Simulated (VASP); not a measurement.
Level of theory: HSE06 screened hybrid, VASP's PBE PAW potentials (set 64) (plane waves; VASP). For the first row: Run with 520 eV cut-off, 10×10×10 Γ-centred mesh, Gaussian smearing of 0.050 eV, potentials C.

```json
[
 {"system": "C (diamond)", "energy (eV/atom)": "-10.5460"},
 {"system": "C atom", "energy (eV/atom)": "-2.9331"}
]
```

Atoms are spin-polarised in a large box without symmetry, with the spin fixed by Hund's rule, and may not be in the lowest state of each functional; no zero-point energy is added.

Q: Work out from the energies in the table: what is the cohesive energy per atom of diamond?

A: The references average (2×(-2.9331))/2 = -2.9331 eV, so the cohesive energy is -2.9331 − (-10.5460) = 7.613 eV/atom. Measured: 7.550 eV/atom at 0 K (as given by Daniel Mejia-Rodriguez et al., Physical Review B (2018), arXiv:1807.09216; static lattice: zero-point vibration energy added).

The compound is C in the diamond structure. The cell's shape comes from a PBE relaxation.
